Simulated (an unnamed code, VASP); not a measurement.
# Cu2O (Cuprite): VASP beside the unnamed code, part 2 of 3

One calculation is typed for both programs; each brings its own data sets and cutoff. How far apart do they land?

VASP 6.6.1 and the unnamed code.

So far: Set-up; VASP: band structure, r2SCAN-EpsX with an exact-exchange share of 0.111.

### 3. The unnamed code: band structure, r2SCAN-EpsX with an exact-exchange share of 0.111

Level of this step: the unnamed code beside VASP: Kohn-Sham DFT, plane waves, r2SCAN-EpsX (unnamed code).

The unnamed code runs on its default PAW (the set named soft_2) files.

The same cell, functional, mesh and smearing now go to the unnamed code, which takes its cutoff from its data sets.

The input, input.yaml:

```yaml
crystal:
  lattice:
    - [4.2685, 0.0, 0.0]
    - [0.0, 4.2685, 0.0]
    - [0.0, 0.0, 4.2685]
  atoms:
    - { symbol: Cu, position: [0.25, 0.25, 0.25] }
    - { symbol: Cu, position: [0.25, 0.75, 0.75] }
    - { symbol: Cu, position: [0.75, 0.75, 0.25] }
    - { symbol: Cu, position: [0.75, 0.25, 0.75] }
    - { symbol: O, position: [0.0, 0.0, 0.0] }
    - { symbol: O, position: [0.5, 0.5, 0.5] }
hamiltonian:
  xc: { exchange: r2scan, correlation: r2scan, exx: { coeff: 0.111 } }
  pseudopotentials: { kind: paw }
kpoints:
  mp_grid: { grid: [3, 3, 3] }
  band_path:
    path:
      - [0.0, 0.0, 0.0]
      - [0.0, 0.3, 0.0]
      - [0.0, 0.5, 0.0]
      - [0.3, 0.5, 0.0]
      - [0.5, 0.5, 0.0]
      - [0.2, 0.2, 0.0]
      - [0.1, 0.1, 0.1]
      - [0.4, 0.4, 0.4]
      - [0.4, 0.5, 0.4]
      - [0.1, 0.5, 0.1]
      - [0.5, 0.5, 0.1]
      - [0.5, 0.5, 0.5]
    npoints: 1
scf:
  occupations: { method: gaussian, width: 0.02 }
  n_extra_bands: 9
output:
  forces: true
  stress: true
  eigenvalues: true
  write_density: true
  write_potential: true
  elf: true
  volumetric_format: npy
```

Launch:

```bash
dft run input.yaml --threads 4 --pin off --max-ram 9216MiB --backend cpu --events-out ev --progress --plain --runs-dir out
```

Numbers of over 12 decimals in the logs are rounded to 6 here.

What it wrote:

```text
Warning: output.stress: scf.convergence.dr2_threshold = 1e-7 eV (the SCF's general default) is looser than the 6e-10 eV advised for a printed stress (1e-10 eV for each atom of the cell: 6). What an SCF threshold leaves in a stress goes as its square root, and in the free energy as the threshold itself, and one threshold admits the most on a small cell: [figures from the program's tests cut] Set scf.convergence.dr2_threshold to 6e-10 eV or tighter. The threshold is an SCF's pass mark: one that does not reach it within its budget of iterations ends unconverged, or closes short of it on a stop that the run arms, and scf.convergence.dr2_threshold's page says what that costs each kind of run
Warning: output.stress: scf.exx.energy_threshold = 1e-6 eV is looser than the 6e-8 eV advised for a stress under a hybrid functional (1e-8 eV for each atom of the cell: 6). Every SCF of the exchange loop can meet its threshold on dr2 while the loop round them stops early: no threshold on dr2 bounds what that leaves in the stress. Set scf.exx.energy_threshold to 6e-8 eV or tighter. The threshold is the loop's pass mark: a loop that does not reach it within its budget of cycles ends unconverged, and scf.exx.energy_threshold's page has the law
scf.n_extra_bands = 9 over 44 filled bands (N_el = 88.0): the run solves 53 bands
Engine: dft, aarch64-unknown-linux-gnu
Pseudopotentials: kind: paw
Pseudopotential: Cu, paw, valence charge 19, recommended cutoff 500 eV (meta_gga), Cu.paw
Pseudopotential: O, paw, valence charge 6, recommended cutoff 500 eV (meta_gga), O.paw
Functional definition: unnamed
  parameter a_1 = 0.111
  exchange = (1 - a_1)*r2scan_x + a_1*exact_x
  correlation = r2scan_c
Crystal: 6 atoms, lattice volume = 77.772 Å³
Basis set: ecut = 500 eV, 1935 PW (Γ), exchange–correlation on 128×128×128 points (64 copies of the dense FFT grid, shifted against one another)
Bands: 53, of which v1, the nominal top of the filled ones, is band 44 counted from 1 (43 counted from 0)
Symmetry: 48 space group operations
Space group: Pn-3m (ITA 224), of the structure as read, at distance tolerance 4.3e-5 Å
k-points: 4 of 27
Non-local potential: Cu, projectors of the file, l = 0: 3, l = 1: 2, l = 2: 3, l = 3: 1
Non-local potential: O, projectors of the file, l = 0: 2, l = 1: 2, l = 2: 1
PAW form: soft (Blöchl's): semilocal exchange-correlation on the pseudo side does not see the compensation charge
PAW frozen core: Cu, regenerated for the run's functional, and the local potential with it (the file was generated under x = pbe(κ = 0.804, μ = 0.219515), c = pbe(β = 0.066725))
PAW frozen core: O, regenerated for the run's functional, and the local potential with it (the file was generated under x = pbe(κ = 0.804, μ = 0.219515), c = pbe(β = 0.066725))
PAW one-centre angular grid: Cu, 590 points (default); XC on 160 Gauss nodes
PAW one-centre angular grid: O, 302 points (default); XC on 160 Gauss nodes
Initial density: superposition of atomic densities (neutral atoms: chi_scale 0, normalization atom), corrected by the library's trained network
Initial wavefunctions: pseudopotential atomic-orbital guess
Functional: x = r2scan, c = r2scan; τ floored in thin density (d = 2e-4 eV/Å³), warm-up for x = 0.889 r2scan + 0.111 exact, c = r2scan; τ floored in thin density (d = 2e-4 eV/Å³)
SCF iter   1: F=—  HF=-27659.871512 eV  |F-HF|=—  |Δ(HF+E_count)|=         —  Δρ=3.51e-2  dr2=5.74e-1  dr2_τ=1.17e-1  ethr=1.77e-3  ⟨swp⟩=10.2  Hψ=954  notcnv=0
preconditioner: auto → none  [insulator: Δε(μ)=0.742 eV  Ē_g=10.720 eV  σ=0.020 eV  W_gap=1.00  n_scr=26 (ndim 8)  ℏωp=31.5 eV  f_vac=0.022  D(μ)=0.00/eV (n_scr^D=0)]
SCF iter   2: F=—  HF=-27660.009230 eV  |F-HF|=—  |Δ(HF+E_count)|=   1.38e-1  Δρ=4.17e-2  dr2=7.87e-1  dr2_τ=5.66e-3  ethr=6.53e-4  ⟨swp⟩=4.0  Hψ=657  notcnv=0
iter 3 solved again at ethr=5.52e-6 eV; its pass at ethr=6.53e-4 eV (dr2=4.86e-3 eV) is discarded
SCF iter   3: F=—  HF=-27659.808006 eV  |F-HF|=—  |Δ(HF+E_count)|=   2.01e-1  Δρ=4.04e-3  dr2=4.45e-3  dr2_τ=7.15e-4  ethr=5.52e-6  ⟨swp⟩=3.8  Hψ=997  notcnv=0  defer=1
SCF iter   4: F=—  HF=-27659.806619 eV  |F-HF|=—  |Δ(HF+E_count)|=   1.39e-3  Δρ=1.61e-3  dr2=1.71e-3  dr2_τ=4.25e-4  ethr=5.05e-6  ⟨swp⟩=4.0  Hψ=647  notcnv=0
SCF iter   5: F=—  HF=-27659.806426 eV  |F-HF|=—  |Δ(HF+E_count)|=   1.93e-4  Δρ=3.95e-4  dr2=9.78e-5  dr2_τ=3.11e-6  ethr=1.94e-6  ⟨swp⟩=3.0  Hψ=458  notcnv=0
SCF iter   6: F=-27659.806409 eV  HF=-27659.806427 eV  |F-HF|=1.82e-5  |Δ(HF+E_count)|=   1.20e-6  Δρ=2.41e-4  dr2=3.58e-5  dr2_τ=1.55e-6  ethr=1.11e-7  ⟨swp⟩=3.0  Hψ=493  notcnv=0
SCF 1 stopped early in 6 iterations: F = -27659.806409 eV  dr2 = 3.58e-5
  greatest PAW one-centre occupation: 1.000 electrons in one spin orbital (limit 2), on the Cu atom at site 3 (counted from 0), in its partial waves of l = 0
Initial density: handed on by an earlier stage of this run
Initial wavefunctions: those handed on with the density
Functional: x = 0.889 r2scan + 0.111 exact, c = r2scan; τ floored in thin density (d = 2e-4 eV/Å³)
Frozen-core exchange: fock
SCF iter   1: F=—  HF=-27655.686538 eV  |F-HF|=—  |Δ(HF+E_count)|=         —  Δρ=2.14e-2  dr2=2.54e-1  dr2_τ=6.20e-4  ethr=4.07e-7  ⟨swp⟩=5.5  Hψ=954  notcnv=0
preconditioner: auto → none  [insulator: Δε(μ)=1.715 eV  Ē_g=11.941 eV  σ=0.020 eV  W_gap=1.00  n_scr=26 (ndim 8)  ℏωp=31.5 eV  f_vac=0.026  D(μ)=0.00/eV (n_scr^D=0)]
SCF iter   2: F=—  HF=-27655.641910 eV  |F-HF|=—  |Δ(HF+E_count)|=   4.46e-2  Δρ=2.89e-3  dr2=5.49e-3  dr2_τ=2.73e-4  ethr=4.07e-7  ⟨swp⟩=5.0  Hψ=848  notcnv=0
SCF iter   3: F=—  HF=-27655.648652 eV  |F-HF|=—  |Δ(HF+E_count)|=   6.74e-3  Δρ=2.28e-3  dr2=2.99e-3  dr2_τ=3.86e-5  ethr=4.07e-7  ⟨swp⟩=4.0  Hψ=660  notcnv=0
SCF iter   4: F=—  HF=-27655.648222 eV  |F-HF|=—  |Δ(HF+E_count)|=   4.30e-4  Δρ=3.40e-4  dr2=5.64e-5  dr2_τ=8.40e-6  ethr=4.07e-7  ⟨swp⟩=4.0  Hψ=615  notcnv=0
SCF iter   5: F=—  HF=-27655.648336 eV  |F-HF|=—  |Δ(HF+E_count)|=   1.15e-4  Δρ=3.08e-4  dr2=4.12e-5  dr2_τ=2.73e-7  ethr=5.59e-8  ⟨swp⟩=4.0  Hψ=517  notcnv=0
SCF iter   6: F=-27655.648324 eV  HF=-27655.648326 eV  |F-HF|=2.40e-6  |Δ(HF+E_count)|=   1.02e-5  Δρ=8.79e-5  dr2=3.78e-6  dr2_τ=3.75e-8  ethr=4.62e-8  ⟨swp⟩=3.2  Hψ=412  notcnv=0
SCF 2 stopped early in 6 iterations: F = -27655.648324 eV  dr2 = 3.78e-6
hybrid outer 1: dexx = +7.556e-3 eV, tail = 1.90e-5 eV
Frozen-core exchange: fock
SCF iter   1: F=—  HF=-27655.648436 eV  |F-HF|=—  |Δ(HF+E_count)|=         —  Δρ=4.57e-5  dr2=1.45e-6  dr2_τ=4.65e-8  ethr=1.08e-7  ⟨swp⟩=3.0  Hψ=458  notcnv=0
preconditioner: auto → none  [insulator: Δε(μ)=1.722 eV  Ē_g=11.811 eV  σ=0.020 eV  W_gap=1.00  n_scr=26 (ndim 8)  ℏωp=31.5 eV  f_vac=0.029  D(μ)=0.00/eV (n_scr^D=0)]
SCF iter   2: F=—  HF=-27655.648437 eV  |F-HF|=—  |Δ(HF+E_count)|=   1.43e-7  Δρ=7.49e-6  dr2=3.55e-8  dr2_τ=4.19e-9  ethr=1.42e-9  ⟨swp⟩=4.0  Hψ=568  notcnv=0
SCF iter   3: F=—  HF=-27655.648437 eV  |F-HF|=—  |Δ(HF+E_count)|=   1.83e-7  Δρ=1.26e-5  dr2=8.46e-8  dr2_τ=5.04e-10  ethr=1.66e-11  ⟨swp⟩=4.0  Hψ=646  notcnv=0
SCF iter   4: F=-27655.648437 eV  HF=-27655.648437 eV  |F-HF|=1.33e-9  |Δ(HF+E_count)|=   1.57e-8  Δρ=2.03e-6  dr2=2.45e-9  dr2_τ=2.29e-11  ethr=1.66e-11  ⟨swp⟩=4.0  Hψ=566  notcnv=0
SCF 3 converged in 4 iterations: F = -27655.648437 eV  dr2 = 2.45e-9
  Residual-converged pass: ⟨swp⟩=2.2  Hψ=349  notcnv=0  max |occ|·‖R‖ = 2.1e-6 eV (tolerance 2.4e-6 eV)  dr2=2.43e-9  dr2_τ=2.19e-11  dr2_onsite=6.99e-10  max |Δocc| = 0.0e0
hybrid outer 2: dexx = +1.930e-7 eV, tail = 8.79e-9 eV, Δε = 1.72e-3 eV (about 4.98e-5 eV left of the loop's levels)
NSCF: frozen V_eff on 12 k-points
hybrid SCF converged: 2 outer / 10 inner (+6 warm-up), last move |dexx| = 1.93e-7 eV, tail = 8.79e-9 eV
Stability not checked: this state was not tested for a lower state beside it, because the functional holds exact exchange (a hybrid, or Hartree-Fock), whose exchange loop this test does not read (fock_operator; see scf.lower_state_search)
Free energy (F): -27655.648437 eV
Frozen-core exchange: fock
Harris-Foulkes:  -27655.648437 eV  (|F-HF|=1.33e-9)
Internal energy: -27655.648437 eV  (E = F + TS)
E sigma→0 (E₀):  -27655.648437 eV
Fermi energy:    10.954287 eV
--- Per-component energies (eV) ---
  E_band       = -2060.265917
  E_kinetic    = 1548.505530
  E_local      = -19873.713503  (includes V_loc(G=0)·N_el)
  E_nonlocal   = 1715.803168
  E_hartree    = 8713.937768
  E_xc         = -426.024711
  E_vxc        = -622.613078  (∫ρ·V_xc dr)
  E_exx        = -227.096877  (= α·E_x^exact, valence–valence)
  E_paw        = -6879.665183  (= ΣΔE_a)
  E_vpaw       = -1842.896632  (= ΣTr[D̂ρ^β])
  E_aug_tail   = 0.002551  (compensation charges beyond the density's cutoff)
  E_vtau       = 40.972263  (kinetic-family band-sum trace: ∫τ·v_τ [+ j·A + Jᵃ·Aᵃ] dr)
  E_ewald      = -12225.864819
  E_core_change = -1.532361  (= ΣΔE_core)
  E_smearing   = -0.000000  (= −TS)
  E_closure    = -0.000000  (closes the sum)
  Σ components = -27655.648437   (vs F -27655.648437, Δ=0.00e0)
--- Forces (eV/Å), atoms counted from 1 ---
  atom   1  Cu     0.00000000    -0.00000000     0.00000000
  atom   2  Cu     0.00000000     0.00000000     0.00000000
  atom   3  Cu     0.00000000     0.00000000     0.00000000
  atom   4  Cu     0.00000000    -0.00000000     0.00000000
  atom   5  O      0.00000000     0.00000000    -0.00000000
  atom   6  O      0.00000000     0.00000000     0.00000000
  max |Σ_I F_I| component: 2.31e-18 eV/Å
--- Stress (GPa, compression-positive) ---
       -1.562758       0.000000       0.000000
        0.000000      -1.562758       0.000000
        0.000000       0.000000      -1.562758
  P = ⅓ Tr σ = -1.5628 GPa (-15.628 kbar)
--- Band table (eV) ---
  k-point 0: bands = [... 40 lower, 8.1565, 10.0932, 10.0932, 10.0932, 11.8151, 12.4568, 12.4568, 19.7233, ... 5 higher]
  k-point 1: bands = [... 40 lower, 8.3649, 8.3649, 9.8659, 9.8659, 12.7532, 13.9877, 14.0450, 17.4182, ... 5 higher]
  k-point 2: bands = [... 40 lower, 8.4559, 8.4907, 9.4115, 9.6692, 13.1789, 13.7236, 14.9495, 15.7938, ... 5 higher]
  k-point 3: bands = [... 40 lower, 8.6881, 9.2099, 9.2099, 9.4093, 13.6676, 14.3415, 14.3415, 15.5710, ... 5 higher]
```

Elapsed: 52 s, on 4 threads of Arm Neoverse V1, shared host; peak memory 0.88 GiB.

### 4. Differences

Known differences besides the potentials themselves: exact exchange at q = 0 is treated differently, which shows on coarse meshes; VASP keeps PBE cores, the unnamed code makes them for the functional; the data sets hold 88 valence electrons in the unnamed code (default PAW (the set named soft_2) files) and 56 in VASP; the cutoff is 500 eV in the unnamed code and 520 eV in VASP; VASP takes a coarser grid for exact exchange (PRECFOCK = Fast). Total energies have different zeros and are not compared.

Both answers:

```csv
quantity,unnamed code,VASP,difference
gap over the path points (eV),1.722,1.730,-0.009
```

Levels at points of the path, from each program's valence-band top (eV; 4 filled, then empty):

```csv
k (reciprocal lattice),unnamed code,VASP
0.000 0.000 0.000,-1.94 0.00 0.00 0.00 1.72 2.36 2.36,-1.94 0.00 0.00 0.00 1.73 2.39 2.39
0.000 0.300 0.000,-1.80 -1.71 -0.19 -0.19 2.50 3.63 3.90,-1.79 -1.69 -0.20 -0.20 2.50 3.65 3.92
0.000 0.500 0.000,-1.51 -1.51 -0.34 -0.34 3.52 3.52 5.45,-1.50 -1.50 -0.35 -0.35 3.53 3.53 5.47
0.300 0.500 0.000,-1.57 -1.57 -0.57 -0.57 3.40 3.40 5.17,-1.55 -1.55 -0.57 -0.57 3.41 3.41 5.18
0.500 0.500 0.000,-1.53 -1.53 -0.67 -0.67 3.12 3.12 5.19,-1.52 -1.52 -0.67 -0.67 3.14 3.14 5.20
0.200 0.200 0.000,-1.91 -1.17 -0.49 -0.17 2.39 3.50 3.95,-1.91 -1.16 -0.49 -0.18 2.40 3.52 3.96
0.100 0.100 0.100,-2.00 -0.46 -0.46 -0.07 1.99 3.07 3.07,-2.00 -0.46 -0.46 -0.07 2.00 3.09 3.09
0.400 0.400 0.400,-1.02 -0.83 -0.76 -0.76 3.65 3.90 3.90,-1.02 -0.83 -0.76 -0.76 3.67 3.92 3.92
0.400 0.500 0.400,-0.86 -0.85 -0.85 -0.67 3.57 3.73 3.97,-0.86 -0.86 -0.85 -0.66 3.59 3.75 3.99
0.100 0.500 0.100,-1.59 -1.49 -0.43 -0.39 3.53 3.62 5.12,-1.58 -1.48 -0.43 -0.40 3.54 3.63 5.14
```

Among the levels compared at these points, filled levels agree within 13 meV and empty ones within 25 meV.

### 5. The unnamed code: band structure, B3LYP with an exact-exchange share of 0.2

The same path points are solved in both programs, so levels can be compared one by one.

Changes to input.yaml since step 3:

```diff
@@ -13,3 +13,3 @@
 hamiltonian:
-  xc: { exchange: r2scan, correlation: r2scan, exx: { coeff: 0.111 } }
+  xc: b3lyp
   pseudopotentials: { kind: paw }
```

What it wrote:

```text
[...]
Crystal: 6 atoms, lattice volume = 77.772 Å³
Basis set: ecut = 420 eV, 1503 PW (Γ), exchange–correlation on 60×60×60 points (8 copies of the dense FFT grid, shifted against one another)
Bands: 53, of which v1, the nominal top of the filled ones, is band 44 counted from 1 (43 counted from 0)
Symmetry: 48 space group operations
[...]
k-points: 4 of 27
[...]
P = ⅓ Tr σ = 5.5049 GPa (55.049 kbar)
--- Band table (eV) ---
  k-point 0: bands = [... 40 lower, 7.7117, 9.8296, 9.8296, 9.8296, 12.2719, 12.8830, 12.8830, 20.1464, ... 5 higher]
  k-point 1: bands = [... 40 lower, 7.9865, 7.9865, 9.6042, 9.6042, 13.2278, 14.4085, 14.4845, 17.8512, ... 5 higher]
  k-point 2: bands = [... 40 lower, 8.0990, 8.1325, 9.1303, 9.4034, 13.6478, 14.1744, 15.4027, 16.2510, ... 5 higher]
  k-point 3: bands = [... 40 lower, 8.3531, 8.9020, 8.9020, 9.1419, 14.1198, 14.7833, 14.7833, 16.0482, ... 5 higher]
[key lines of the parts left out:]
Free energy (F): -27666.033173 eV
Fermi energy:    11.050818 eV
```

It took 45 s on 4 threads; peak memory 0.73 GiB; 2.6 min of CPU time.

(Part 2 of 3 ends here.)

[Lines on the potential files, build, host, timing and source positions are cut from VASP's logs without a mark.]

[Logs are printed without paths, hosts, clocks, repeated set-up lines and the standing remarks that a program may print on its own settings, such as how far it seeks lower states.]

[Hosts, paths, dates, database ids (printed as entryN), source tags and the programs' standing remarks are cut or masked in the printed files.]
